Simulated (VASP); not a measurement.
# Pa in VASP: further runs

Runs on Pa. Level: PBE. Tasks: single point, molecular dynamics.

Program: VASP 6.6.1. These are calculated values, not measurements. Logs are shortened: lines on timing, memory, paths and dates and some standing lists are left out, and cuts for length are marked.

### Step 1. The cell of the first run

The typed cell holds 4 atoms: a = 6.426 Å, b = 6.426 Å, c = 3.213 Å, α = 104.71°, β = 104.71°, γ = 119.49°.

### Step 2. Single point, PBE

Input file INCAR:

```
  ALGO = Normal
  EDIFF = 1E-6
  ENCUT = 520
  GGA = PE
  ISIF = 2
  ISMEAR = -1
  LASPH = T
  LCHARG = F
  LREAL = F
  LWAVE = F
  NBANDS = 34
  NELM = 100
  PREC = Accurate
  SIGMA = 0.08
```

Input file KPOINTS:

```
k-points
0
Gamma
  4 4 7
```

Input file POSCAR:

```
Pa
1.0
   -3.9250000000      3.9250000000      3.2380000000
    3.9250000000     -3.9250000000      3.2380000000
    1.9625000000      1.9625000000     -1.6190000000
Pa
4
Direct
    0.0073472121      0.0021120529      0.0015979618
   -0.0005755305      0.5014968262     -0.0064866242
    0.4928301858     -0.0047591136      0.0010884076
    0.5003979781      0.5011500801      0.0038002548
```

Potentials or basis: VASP PAW PBE potentials, release 64 (Pa).

Run with:

```
cat potpaw_PBE.64/Pa/POTCAR > POTCAR
mpirun -np 1 vasp_std > vasp.out
```

OUTCAR:

```text
EDIFF = 1E-6
   ENCUT = 520
   GGA = PE
   ISIF = 2
   ISMEAR = -1
   LASPH = T
   LREAL = F
   NELM = 100
   PREC = Accurate

 ion  position               nearest neighbor table
   1  0.007  0.002  0.002-   3 3.14   2 3.19   4 3.20   4 3.21   4 3.22   2 3.24   4 3.27   3 3.28

   2  0.999  0.501  0.994-   3 3.18   1 3.19   3 3.20   4 3.21   4 3.21   3 3.22   1 3.24   3 3.29

   3  0.493  0.995  0.001-   1 3.14   2 3.18   4 3.20   2 3.20   2 3.22   4 3.23   1 3.28   2 3.29

   4  0.500  0.501  0.004-   3 3.20   1 3.20   1 3.21   2 3.21   2 3.21   1 3.22   3 3.23   1 3.27

  Warning from LATTYP: Got some problem with cell dimensions!
  Tried to take original basis but could not verify dimensions!
  LATTYP: Found a base centered monoclinic cell.
 ALAT       =     6.4261881392
 B/A-ratio  =     1.7275523567
 C/A-ratio  =     0.5000000000
 COS(beta)  =    -0.4922185726

  Lattice vectors:

 A1 = (   1.9625000000,  -5.8875000000,  -1.6190000000)
 A2 = (  -5.8875000000,   1.9625000000,  -1.6190000000)
 A3 = (   1.9625000000,   1.9625000000,  -1.6190000000)

Analysis of symmetry for initial positions (statically):
=====================================================================
 Subroutine PRICEL returns:
 Original cell was already a primitive cell.

 Routine SETGRP: Setting up the symmetry group for a
 base centered monoclinic supercell.

 Subroutine GETGRP returns: Found  1 space group operations
 (whereof  1 operations were pure point group operations)
 out of a pool of  4 trial point group operations.

The static configuration has the point symmetry C_1 .

Analysis of symmetry for dynamics (positions and initial velocities):
=====================================================================
 Subroutine PRICEL returns:
 Original cell was already a primitive cell.

 Routine SETGRP: Setting up the symmetry group for a
 base centered monoclinic supercell.

 Subroutine GETGRP returns: Found  1 space group operations
 (whereof  1 operations were pure point group operations)
 out of a pool of  4 trial point group operations.

The dynamic configuration has the point symmetry C_1 .

 Subroutine INISYM returns: Found  1 space group operations
 (whereof  1 operations are pure point group operations),
 and found     1 'primitive' translations

----------------------------------------------------------------------------------------

                                     Primitive cell

  volume of cell :      99.7668

  direct lattice vectors                    reciprocal lattice vectors
    -3.925000000  3.925000000  3.238000000     0.000000000  0.127388535  0.154416306
     3.925000000 -3.925000000  3.238000000     0.127388535  0.000000000  0.154416306
     1.962500000  1.962500000 -1.619000000     0.254777070  0.254777070  0.000000000

  length of vectors
     6.426188139  6.426188139  3.213094070     0.200180505  0.200180505  0.360309188

  position of ions in fractional coordinates (direct lattice)
     0.007347212  0.002112053  0.001597962
     0.999424469  0.501496826  0.993513376
     0.492830186  0.995240886  0.001088408
     0.500397978  0.501150080  0.003800255

  ion indices of the primitive-cell ions
   primitive index   ion index
                 1           1
                 2           2
                 3           3
                 4           4

----------------------------------------------------------------------------------------

 KPOINTS: k-points

Automatic generation of k-mesh.
 Grid dimensions read from file:
 generate k-points for:    4    4    7

 Generating k-lattice:

  Cartesian coordinates                     Fractional coordinates (reciprocal lattice)
     0.000000000  0.031847134  0.038604077     0.250000000 -0.000000000  0.000000000
     0.031847134  0.000000000  0.038604077    -0.000000000  0.250000000  0.000000000
     0.036396724  0.036396724  0.000000000     0.000000000  0.000000000  0.142857143

  Length of vectors
     0.050045126  0.050045126  0.051472741

  Shift w.r.t. Gamma in fractional coordinates (k-lattice)
     0.000000000  0.000000000  0.000000000

 Subroutine IBZKPT returns following result:
 ===========================================

 Found     58 irreducible k-points:

 Following reciprocal coordinates:
            Coordinates               Weight
  0.000000  0.000000  0.000000      1.000000
  0.250000  0.000000 -0.000000      2.000000
 -0.000000 -0.250000  0.000000      2.000000
  0.500000  0.000000 -0.000000      1.000000
  0.000000  0.500000 -0.000000      1.000000
  0.250000  0.250000 -0.000000      2.000000
[... 16 lines left out ...]
  0.500000  0.500000  0.142857      2.000000
 -0.250000  0.500000  0.142857      2.000000
 [... further k-points ...]
   k-points           NKPTS =     58   k-points in BZ     NKDIM =     58   number of bands    NBANDS=     34
   number of dos      NEDOS =    301   number of ions     NIONS =      4
   total plane-waves  NPLWV =  55296
   dimension x,y,z NGX =    48 NGY =   48 NGZ =   24
   dimension x,y,z NGXF=    96 NGYF=   96 NGZF=   48
   ions per type =               4
   NGX,Y,Z   is equivalent  to a cutoff of  12.42, 12.42, 12.42 a.u.
   NGXF,Y,Z  is equivalent  to a cutoff of  24.84, 24.84, 24.84 a.u.
 SYSTEM =  unknown system
   PREC   = accura    normal or accurate (medium, high low for compatibility)
   ISTART =      0    job   : 0-new  1-cont  2-samecut
   ICHARG =      2    charge: 1-file 2-atom 10-const
   ISPIN  =      1    spin polarized calculation?
   LNONCOLLINEAR =      F non collinear calculations
   LSORBIT =      F    spin-orbit coupling
   LASPH  =      T    aspherical Exc in radial PAW
   ENCUT  =  520.0 eV  38.22 Ry    6.18 a.u.  11.95 11.95  5.97*2*pi/ulx,y,z
   NELM   =    100;   NELMIN=  2; NELMDL= -5     # of ELM steps
   EDIFF  = 0.1E-05   stopping-criterion for ELM
   LREAL  =      F    real-space projection
   EDIFFG = 0.1E-04   stopping-criterion for IOM
   NSW    =      0    number of steps for IOM
   IBRION =     -1    ionic relax: 0-MD 1-quasi-New 2-CG
   NFREE  =      0    steps in history (QN), initial steepest desc. (CG)
   ISIF   =      2    stress and relaxation
   ISYM   =      2    0-nonsym 1-usesym 2-fastsym
   POTIM  = 0.5000    time-step for ionic-motion
   TEBEG  =    0.0;   TEEND  =   0.0 temperature during run
   PSTRESS=    0.0 pullay stress
   NELECT =      52.0000    total number of electrons
   NUPDOWN=      -1.0000    fix difference up-down
   EMIN   =  10.00;   EMAX   =-10.00  energy-range for DOS
   EFERMI =   0.00;   METHOD = LEGACY
   ISMEAR =    -1;   SIGMA  =   0.08  broadening in eV -4-tet -1-fermi 0-gaus
   EFERMI_NEDOS =   21; number of points for ismear=-14 and -15
   IALGO  =     38    algorithm
   IMIX   =      4    mixing-type and parameters
     AMIX     =   0.40;   BMIX     =  1.00
     AMIX_MAG =   1.60;   BMIX_MAG =  1.00
  volume/ion in A,a.u.               =      24.94       168.31
  Fermi-wavevector in a.u.,A,eV,Ry     =   1.317490  2.489695 23.616708  1.735779
  Thomas-Fermi vector in A             =   2.447527
   LORBIT       =      0    0 simple, 1 ext, 2 COOP (PROOUT), +10 PAW based schemes
   GGA     = PE    functional components
   LHFCALC =     F    Hartree Fock is set to
   AEXX    =    0.0000 exact exchange contribution
   IVDW    =     0    specifies the selected vdW correction
   LEPSILON=     F    determine dielectric tensor
   LRPA    =     F    only Hartree local field effects (RPA)
 non-spin polarized calculation
  energy-cutoff  :      520.00
  volume of cell :       99.77
 maximum number of plane-waves:      2708
   NGX = 23   NGY = 23   NGZ = 11

 number of electron      52.0000000 magnetization

 Free energy of the ion-electron system (eV)
  ---------------------------------------------------
  ext. energy  EPLUGINS =         0.00000000
  ---------------------------------------------------
  free energy    TOTEN  =       -37.60278555 eV

  energy without entropy =      -37.36797895  energy(sigma->0) =      -37.48538225

 E-fermi :  12.8245     XC(G=0): -12.1584

 val. band max:       12.8213833720   @ k =   0.0000   0.5000  -0.4286
 cond. band min:      12.8259658130   @ k =   0.5000  -0.0000   0.4286
 fundamental gap:      0.0045824410
 Fermi energy:        12.8244666622

 k-point     1 :       0.0000    0.0000    0.0000
  band No.  band energies     occupation
      1     -29.2106      2.00000
      2     -28.7970      2.00000
      3     -28.6370      2.00000
      4     -28.6342      2.00000
      5      -7.5133      2.00000
      6      -7.4988      2.00000
[... 26 lines left out ...]
     33      13.7767      0.00001
     34      13.7904      0.00001

 k-point     2 :       0.2500    0.0000   -0.0000
  band No.  band energies     occupation
      1     -29.1317      2.00000
      2     -28.7748      2.00000
      3     -28.7235      2.00000
      4     -28.6601      2.00000
      5      -7.2443      2.00000
      6      -7.1789      2.00000
[... 26 lines left out ...]
     33      13.8048      0.00001
     34      13.8451      0.00001

 k-point     3 :      -0.0000   -0.2500    0.0000
  band No.  band energies     occupation
      1     -29.1313      2.00000
      2     -28.7770      2.00000
      3     -28.7229      2.00000
      4     -28.6590      2.00000
      5      -7.2445      2.00000
      6      -7.1776      2.00000
[... 26 lines left out ...]
     33      13.8128      0.00001
     34      13.8393      0.00001

 k-point     4 :       0.5000    0.0000   -0.0000
  band No.  band energies     occupation
      1     -28.9597      2.00000
      2     -28.9049      2.00000
      3     -28.7221      2.00000
      4     -28.7148      2.00000
      5      -6.7768      2.00000
      6      -6.7466      2.00000
[... 26 lines left out ...]
     33      13.4437      0.00087
     34      13.4658      0.00066

 k-point     5 :       0.0000    0.5000   -0.0000
  band No.  band energies     occupation
      1     -28.9441      2.00000
      2     -28.9237      2.00000
      3     -28.7203      2.00000
      4     -28.7134      2.00000
      5      -6.7676      2.00000
      6      -6.7532      2.00000
[... 621 lines left out ...]
 k-point    22 :      -0.2500    0.2500   -0.1429
  band No.  band energies     occupation
      1     -29.0805      2.00000
      2     -28.7947      2.00000
      3     -28.6486      2.00000
      4     -28.6234      2.00000
      5      -7.1097      2.00000
      6      -7.0621      2.00000
[... 26 lines left out ...]
     33      13.7522      0.00002
     34      13.7871      0.00001

 k-point    23 :       0.5000    0.5000    0.1429
  band No.  band energies     occupation
      1     -28.9549      2.00000
      2     -28.9258      2.00000
      3     -28.6542      2.00000
      4     -28.6178      2.00000
      5      -6.8432      2.00000
      6      -6.8062      2.00000
[... 26 lines left out ...]
     33      13.7074      0.00003
     34      13.7491      0.00002

 k-point    24 :      -0.2500    0.5000    0.1429
  band No.  band energies     occupation
      1     -28.9163      2.00000
      2     -28.8300      2.00000
      3     -28.7652      2.00000
      4     -28.6475      2.00000
      5      -6.6336      2.00000
      6      -6.3809      2.00000
[... 26 lines left out ...]
     33      13.6894      0.00004
     34      13.8889      0.00000

 [... further k-points ...]
[... 5 lines left out ...]
  --------------------------------------------------------------------------------------
  -------------------------------------------------------------------------------------
  Total       -0.2180464     -0.2189095     -0.7945140     -0.2336867      0.5413636      0.5954389
  in kB       -3.5016542     -3.5155159    -12.7592738     -3.7528251      8.6938768      9.5622831
  external PRESSURE =      -6.5921480 kB  Pullay stress =       0.0000000 kB

 VOLUME and BASIS-vectors are now :
 -----------------------------------------------------------------------------
  energy-cutoff  :      520.00
  volume of cell :       99.77
      direct lattice vectors                 reciprocal lattice vectors
    -3.925000000  3.925000000  3.238000000     0.000000000  0.127388535  0.154416306
     3.925000000 -3.925000000  3.238000000     0.127388535  0.000000000  0.154416306
     1.962500000  1.962500000 -1.619000000     0.254777070  0.254777070  0.000000000

 POSITION                                       TOTAL-FORCE (eV/Angst)
 -----------------------------------------------------------------------------------
     -0.01741      0.02368      0.02804         0.145680     -0.185209     -0.192290
     -0.00460      3.90414      3.25149        -0.073735      0.016143     -0.278073
      1.97410     -1.96983      4.81661        -0.071494      0.128975      0.351283
      0.01041      0.00451      3.23686        -0.000451      0.040091      0.119079
 -----------------------------------------------------------------------------------
    total drift:                               -0.000043     -0.000044     -0.000265

  FREE ENERGIE OF THE ION-ELECTRON SYSTEM (eV)
  ---------------------------------------------------
  free  energy   TOTEN  =       -37.6027855457 eV

  energy  without entropy=      -37.3679789542  energy(sigma->0) =      -37.48538225
```

Run time: 2.9 min. Hardware: 1 thread of AMD EPYC 9R45 (Zen 5), shared host; peak memory 0.31 GiB.

Results:

```
Free energy            : -37.6028 eV
Pressure               : -0.7 GPa
Largest force          : 0.381 eV/Å
Band gap on the k mesh : zero (bands 26 and 27 overlap by 0.84 eV)
```

Forces on the atoms (eV/Å):
```
Pa   0.146 -0.185 -0.192
Pa  -0.074  0.016 -0.278
Pa  -0.071  0.129  0.351
Pa   0.000  0.040  0.119
```

Caveat: spin-orbit coupling is left out, which moves the levels of the heavy elements.

(Part 1 of 3 ends here.)
